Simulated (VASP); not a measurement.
# Si (P6/mmm) in VASP: a series of runs, part 2 of 2

VASP 6.6.1.

## (3) Single point, LDA

This run uses another cell than the first one, of 14.37 Å³/atom, 1.021 times its volume.

The input, INCAR:

```
SYSTEM = Si
ALGO = Normal
EDIFF = 1E-6
ENCUT = 500
GGA_COMPAT = .FALSE.
ISIF = 2
ISMEAR = -1
LASPH = .TRUE.
LCHARG = .FALSE.
LREAL = .FALSE.
LWAVE = .FALSE.
NBANDS = 8
NELM = 120
PREC = Accurate
SIGMA = 0.05
```

The input, KPOINTS:

```
k-points
0
G
  12 12 11
  0 0 0
```

The input, POSCAR:

```
Si
1.0
    2.6029547493      0.0000000000      0.0000000000
   -1.3014773747      2.2542249378      0.0000000000
    0.0000000000      0.0000000000      2.4498011772
Si
1
Direct
    0.0000000000      0.0000000000      0.0000000000
```

Potentials or basis: VASP PAW LDA potentials, release 64 (Si).

Started as:

```
> cat potpaw_LDA.64/Si/POTCAR > POTCAR
> mpirun -np 1 vasp_std > vasp.out
```

OUTCAR:

```text
SYSTEM = Si
   EDIFF = 1E-6
   ENCUT = 500
   ISIF = 2
   ISMEAR = -1
   LASPH = .TRUE.
   LREAL = .FALSE.
   NELM = 120
   PREC = Accurate

 ion  position               nearest neighbor table
   1  0.000  0.000  0.000-

  LATTYP: Found a hexagonal cell.
 ALAT       =     2.6029547493
 C/A-ratio  =     0.9411616463

  Lattice vectors:

 A1 = (   2.6029547493,   0.0000000000,   0.0000000000)
 A2 = (  -1.3014773747,   2.2542249378,   0.0000000000)
 A3 = (   0.0000000000,   0.0000000000,   2.4498011772)

Analysis of symmetry for initial positions (statically):
=====================================================================
 Subroutine PRICEL returns:
 Original cell was already a primitive cell.

 Routine SETGRP: Setting up the symmetry group for a
 hexagonal supercell.

 Subroutine GETGRP returns: Found 24 space group operations
 (whereof 24 operations were pure point group operations)
 out of a pool of 24 trial point group operations.

The static configuration has the point symmetry D_6h.

Analysis of symmetry for dynamics (positions and initial velocities):
=====================================================================
 Subroutine PRICEL returns:
 Original cell was already a primitive cell.

 Routine SETGRP: Setting up the symmetry group for a
 hexagonal supercell.

 Subroutine GETGRP returns: Found 24 space group operations
 (whereof 24 operations were pure point group operations)
 out of a pool of 24 trial point group operations.

The dynamic configuration has the point symmetry D_6h.

 Subroutine INISYM returns: Found 24 space group operations
 (whereof 24 operations are pure point group operations),
 and found     1 'primitive' translations

----------------------------------------------------------------------------------------

                                     Primitive cell

  volume of cell :      14.3746

  direct lattice vectors                    reciprocal lattice vectors
     2.602954749  0.000000000  0.000000000     0.384178788  0.221805726  0.000000000
    -1.301477375  2.254224938  0.000000000     0.000000000  0.443611453  0.000000000
     0.000000000  0.000000000  2.449801177     0.000000000  0.000000000  0.408196391

  length of vectors
     2.602954749  2.602954749  2.449801177     0.443611453  0.443611453  0.408196391

  position of ions in fractional coordinates (direct lattice)
     0.000000000  0.000000000  0.000000000

  ion indices of the primitive-cell ions
   primitive index   ion index
                 1           1

----------------------------------------------------------------------------------------

 KPOINTS: k-points

Automatic generation of k-mesh.
 Grid dimensions read from file:
 generate k-points for:   12   12   11

 Generating k-lattice:

  Cartesian coordinates                     Fractional coordinates (reciprocal lattice)
     0.032014899  0.018483811  0.000000000     0.083333333  0.000000000  0.000000000
     0.000000000  0.036967621  0.000000000     0.000000000  0.083333333  0.000000000
     0.000000000  0.000000000  0.037108763     0.000000000  0.000000000  0.090909091

  Length of vectors
     0.036967621  0.036967621  0.037108763

  Shift w.r.t. Gamma in fractional coordinates (k-lattice)
     0.000000000  0.000000000  0.000000000

 Subroutine IBZKPT returns following result:
 ===========================================

 Found    114 irreducible k-points:

 Following reciprocal coordinates:
            Coordinates               Weight
  0.000000  0.000000  0.000000      1.000000
  0.083333  0.000000  0.000000      6.000000
  0.166667  0.000000  0.000000      6.000000
  0.250000  0.000000  0.000000      6.000000
  0.333333  0.000000  0.000000      6.000000
  0.416667  0.000000  0.000000      6.000000
[... 16 lines left out ...]
  0.250000  0.000000  0.090909     12.000000
  0.333333  0.000000  0.090909     12.000000
 [... further k-points ...]
   k-points           NKPTS =    114   k-points in BZ     NKDIM =    114   number of bands    NBANDS=      8
   number of dos      NEDOS =    301   number of ions     NIONS =      1
   total plane-waves  NPLWV =   7200
   dimension x,y,z NGX =    20 NGY =   20 NGZ =   18
   dimension x,y,z NGXF=    40 NGYF=   40 NGZF=   36
   ions per type =               1
   NGX,Y,Z   is equivalent  to a cutoff of  12.77, 12.77, 12.21 a.u.
   NGXF,Y,Z  is equivalent  to a cutoff of  25.55, 25.55, 24.43 a.u.
 SYSTEM =  Si
   PREC   = accura    normal or accurate (medium, high low for compatibility)
   ISTART =      0    job   : 0-new  1-cont  2-samecut
   ICHARG =      2    charge: 1-file 2-atom 10-const
   ISPIN  =      1    spin polarized calculation?
   LNONCOLLINEAR =      F non collinear calculations
   LSORBIT =      F    spin-orbit coupling
   LASPH  =      T    aspherical Exc in radial PAW
   ENCUT  =  500.0 eV  36.75 Ry    6.06 a.u.   4.75  4.75  4.47*2*pi/ulx,y,z
   NELM   =    120;   NELMIN=  2; NELMDL= -5     # of ELM steps
   EDIFF  = 0.1E-05   stopping-criterion for ELM
   LREAL  =      F    real-space projection
[... 7 lines left out ...]
   TEBEG  =    0.0;   TEEND  =   0.0 temperature during run
   PSTRESS=    0.0 pullay stress
   NELECT =       4.0000    total number of electrons
   NUPDOWN=      -1.0000    fix difference up-down
   EMIN   =  10.00;   EMAX   =-10.00  energy-range for DOS
   EFERMI =   0.00;   METHOD = LEGACY
   ISMEAR =    -1;   SIGMA  =   0.05  broadening in eV -4-tet -1-fermi 0-gaus
   EFERMI_NEDOS =   21; number of points for ismear=-14 and -15
   IALGO  =     38    algorithm
   IMIX   =      4    mixing-type and parameters
     AMIX     =   0.40;   BMIX     =  1.00
     AMIX_MAG =   1.60;   BMIX_MAG =  1.00
  volume/ion in A,a.u.               =      14.37        97.00
  Fermi-wavevector in a.u.,A,eV,Ry     =   1.068800  2.019740 15.542401  1.142334
  Thomas-Fermi vector in A             =   2.204460
   LORBIT       =      0    0 simple, 1 ext, 2 COOP (PROOUT), +10 PAW based schemes
   GGA     = CA    functional components
   LHFCALC =     F    Hartree Fock is set to
   AEXX    =    0.0000 exact exchange contribution
   IVDW    =     0    specifies the selected vdW correction
   LEPSILON=     F    determine dielectric tensor
   LRPA    =     F    only Hartree local field effects (RPA)
 non-spin polarized calculation
  energy-cutoff  :      500.00
  volume of cell :       14.37
 maximum number of plane-waves:       393
 NGX is ok and might be reduce to    20
   NGX =  9   NGY =  9   NGZ =  9

 number of electron       4.0000000 magnetization

 Free energy of the ion-electron system (eV)
  ---------------------------------------------------
  ext. energy  EPLUGINS =         0.00000000
  ---------------------------------------------------
  free energy    TOTEN  =        -5.74360510 eV

  energy without entropy =       -5.74050368  energy(sigma->0) =       -5.74205439

 E-fermi :   9.8922     XC(G=0): -11.2300

 val. band max:        9.8856585130   @ k =   0.3333   0.2500   0.4545
 cond. band min:       9.9321978639   @ k =   0.4167   0.1667   0.0000
 fundamental gap:      0.0465393510
 Fermi energy:         9.8921596490

 k-point     1 :       0.0000    0.0000    0.0000
  band No.  band energies     occupation
      1      -4.3479      2.00000
      2      17.4717      0.00000
      3      18.0005      0.00000
      4      20.3673      0.00000
      5      20.3673      0.00000
      6      22.2540      0.00000
      7      22.2540      0.00000
      8      27.8050      0.00000

 k-point     2 :       0.0833    0.0000    0.0000
  band No.  band energies     occupation
      1      -4.1506      2.00000
      2      16.6655      0.00000
      3      18.1648      0.00000
      4      19.2237      0.00000
      5      19.2336      0.00000
      6      22.3371      0.00000
      7      23.7365      0.00000
      8      29.6411      0.00000

 k-point     3 :       0.1667    0.0000    0.0000
  band No.  band energies     occupation
      1      -3.5603      2.00000
      2      14.0434      0.00000
      3      17.7851      0.00000
      4      18.2918      0.00000
      5      18.6564      0.00000
      6      22.5042      0.00000
      7      26.1842      0.00000
      8      31.4160      0.00000
[... 210 lines left out ...]
 k-point    23 :       0.2500    0.0000    0.0909
  band No.  band energies     occupation
      1      -2.3871      2.00000
      2      11.0083      0.00000
      3      15.9997      0.00000
      4      16.7863      0.00000
      5      19.4794      0.00000
      6      25.1231      0.00000
      7      29.0327      0.00000
      8      29.1189      0.00000

 k-point    24 :       0.3333    0.0000    0.0909
  band No.  band energies     occupation
      1      -1.0285      2.00000
      2       8.0330      2.00000
      3      15.9514      0.00000
      4      16.3265      0.00000
      5      19.4510      0.00000
      6      26.2705      0.00000
      7      26.7817      0.00000
      8      32.0563      0.00000

 [... further k-points ...]
[... 5 lines left out ...]
  --------------------------------------------------------------------------------------
  -------------------------------------------------------------------------------------
  Total       -0.0061983     -0.0061983      0.4088789      0.0000000      0.0000000      0.0000000
  in kB       -0.6908567     -0.6908567     45.5733149      0.0000000      0.0000000      0.0000000
  external PRESSURE =      14.7305338 kB  Pullay stress =       0.0000000 kB

 VOLUME and BASIS-vectors are now :
 -----------------------------------------------------------------------------
  energy-cutoff  :      500.00
  volume of cell :       14.37
      direct lattice vectors                 reciprocal lattice vectors
     2.602954749  0.000000000  0.000000000     0.384178788  0.221805726  0.000000000
    -1.301477375  2.254224938  0.000000000     0.000000000  0.443611453  0.000000000
     0.000000000  0.000000000  2.449801177     0.000000000  0.000000000  0.408196391

 POSITION                                       TOTAL-FORCE (eV/Angst)
 -----------------------------------------------------------------------------------
      0.00000      0.00000      0.00000         0.000000      0.000000      0.000000
 -----------------------------------------------------------------------------------
    total drift:                                0.000000      0.000000      0.000000

  FREE ENERGIE OF THE ION-ELECTRON SYSTEM (eV)
  ---------------------------------------------------
  free  energy   TOTEN  =        -5.7436050976 eV

  energy  without entropy=       -5.7405036789  energy(sigma->0) =       -5.74205439
```

stdout:

```text
POSCAR found type information on POSCAR Si
 POSCAR found :  1 types and       1 ions
 scaLAPACK will be used
 LDA part: xc-table for (Slater(with rela. corr.)+CA(PZ))
 , standard interpolation
 POSCAR, INCAR and KPOINTS ok, starting setup
 FFT: planning ... GRIDC
 FFT: planning ... GRID_SOFT
 FFT: planning ... GRID
 WAVECAR not read
 entering main loop
```

Run time: 4.7 s. Hardware: 1 thread of AMD EPYC 9R45 (Zen 5), shared host; peak memory 0.08 GiB.

Results:

```yaml
Free_energy: -5.7436 eV
Pressure: 1.5 GPa
Band_gap_on_the_k_mesh: zero (band 2 reaches 17.47 eV, above the bottom of band 3 at 5.27 eV)
```

Stress tensor (GPa, compression positive):
```
-0.07  0.00  0.00
 0.00 -0.07  0.00
 0.00  0.00  4.56
```
